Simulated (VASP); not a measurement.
A run of VASP 6.6.1 is set up as follows.

Contents of INCAR:

```
ALGO = Normal
EDIFF = 1E-7
ENCUT = 520
ISIF = 2
ISMEAR = 0
LASPH = T
LCHARG = F
LREAL = F
LWAVE = F
NBANDS = 18
NELM = 60
PREC = Accurate
SIGMA = 0.1
```

KPOINTS

```
k-points
0
Gamma
  5 5 5
```

File POSCAR:

```
Li5Mg
1.0
    5.1520897218      0.0000000000      0.0000000000
   -2.5760448609      4.4618405817      0.0000000000
    0.0000000000      0.0000000000      4.9307593746
Li Mg
5 1
Direct
    0.3350285400      0.0000000000      0.0000000000
    0.6666666667      0.3333333333      0.5000000000
    0.6649714600      0.6649714600      0.0000000000
    0.3333333333      0.6666666667      0.5000000000
    0.0000000000      0.3350285400      0.0000000000
    0.0000000000      0.0000000000      0.5000000000
```

Potentials or basis: VASP PAW LDA potentials, release 64 (Li_sv, Mg).

Command:

```sh
$ cat potpaw_LDA.64/Li_sv/POTCAR potpaw_LDA.64/Mg/POTCAR > POTCAR
$ mpirun -np 1 vasp_std > vasp.out
```

(1) Estimate the band gap on the k mesh.

Results:

(1) none (metal or under the smearing width).

Cost: the LDA single point behind this (6 atoms in its input) needed 21 s of wall time on one MPI rank of Intel Xeon Platinum 8259CL (Skylake/Cascade Lake). The host was shared, so the time is rough.
